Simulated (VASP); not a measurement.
# Al2Pd under changes of volume

One of the cells (17.449 Å³/atom); the others are scaled copies at fixed shape and fractional positions:

```
Pd Al
1.0
     0.00000    2.96907    2.96907
     2.96907    0.00000    2.96907
     2.96907    2.96907    0.00000
Pd Al
1 2
Cartesian
  0.0000 0.0000 0.0000
  4.4536 4.4536 4.4536
  1.4845 1.4845 1.4845
```

The cell comes from a database or a generator and needn't be the stable form of this composition.

- Program: VASP 6.6.1
- Functional: r2SCAN
- Potentials or basis: VASP PAW PBE potentials, release 64 (Pd, Al)
- Cutoff: 520 eV
- k mesh: 8 × 8 × 8
- Occupations: fermi-dirac, width 0.05 eV
- Spin: no spin polarisation

```tsv
volume (Å³/atom)	energy over the lowest point (meV/atom)	pressure (GPa)
16.080	24.33	8.7
16.423	9.19	5.5
16.765	?	?
17.449	0.00	-2.2
17.791	7.02	-4.3
18.133	18.22	-6.1
```

Task: What does the run at 16.765 Å³/atom give?

Result: Energy over the lowest point 0.51 meV/atom; pressure 2.7 GPa.

Worked out: A Birch-Murnaghan fit of order 3 (a polynomial in V^(-2/3)) to the other rows has its minimum at 17.12 Å³/atom with B0 = V·E''(V) = 121 GPa and B' = 4.3. It gives 0.54 meV/atom at 16.765 Å³/atom, against the run's 0.51, and -dE/dV = 2.6 GPa, against 2.7.

Energies are extrapolated to zero smearing.

Caveats: the PAW data sets were made with another functional, which shifts forces and pressure a little.

Timing: 6 timed runs behind this (r2SCAN equation of state; inputs of 3 atoms) needed 54 to 86 s of wall time each (median 60 s), on one MPI rank of Intel Xeon Platinum 8259CL (Skylake/Cascade Lake). Launch command: `mpirun -np 1 vasp_std > vasp.out`. The hosts were shared with other jobs, which can slow a run.
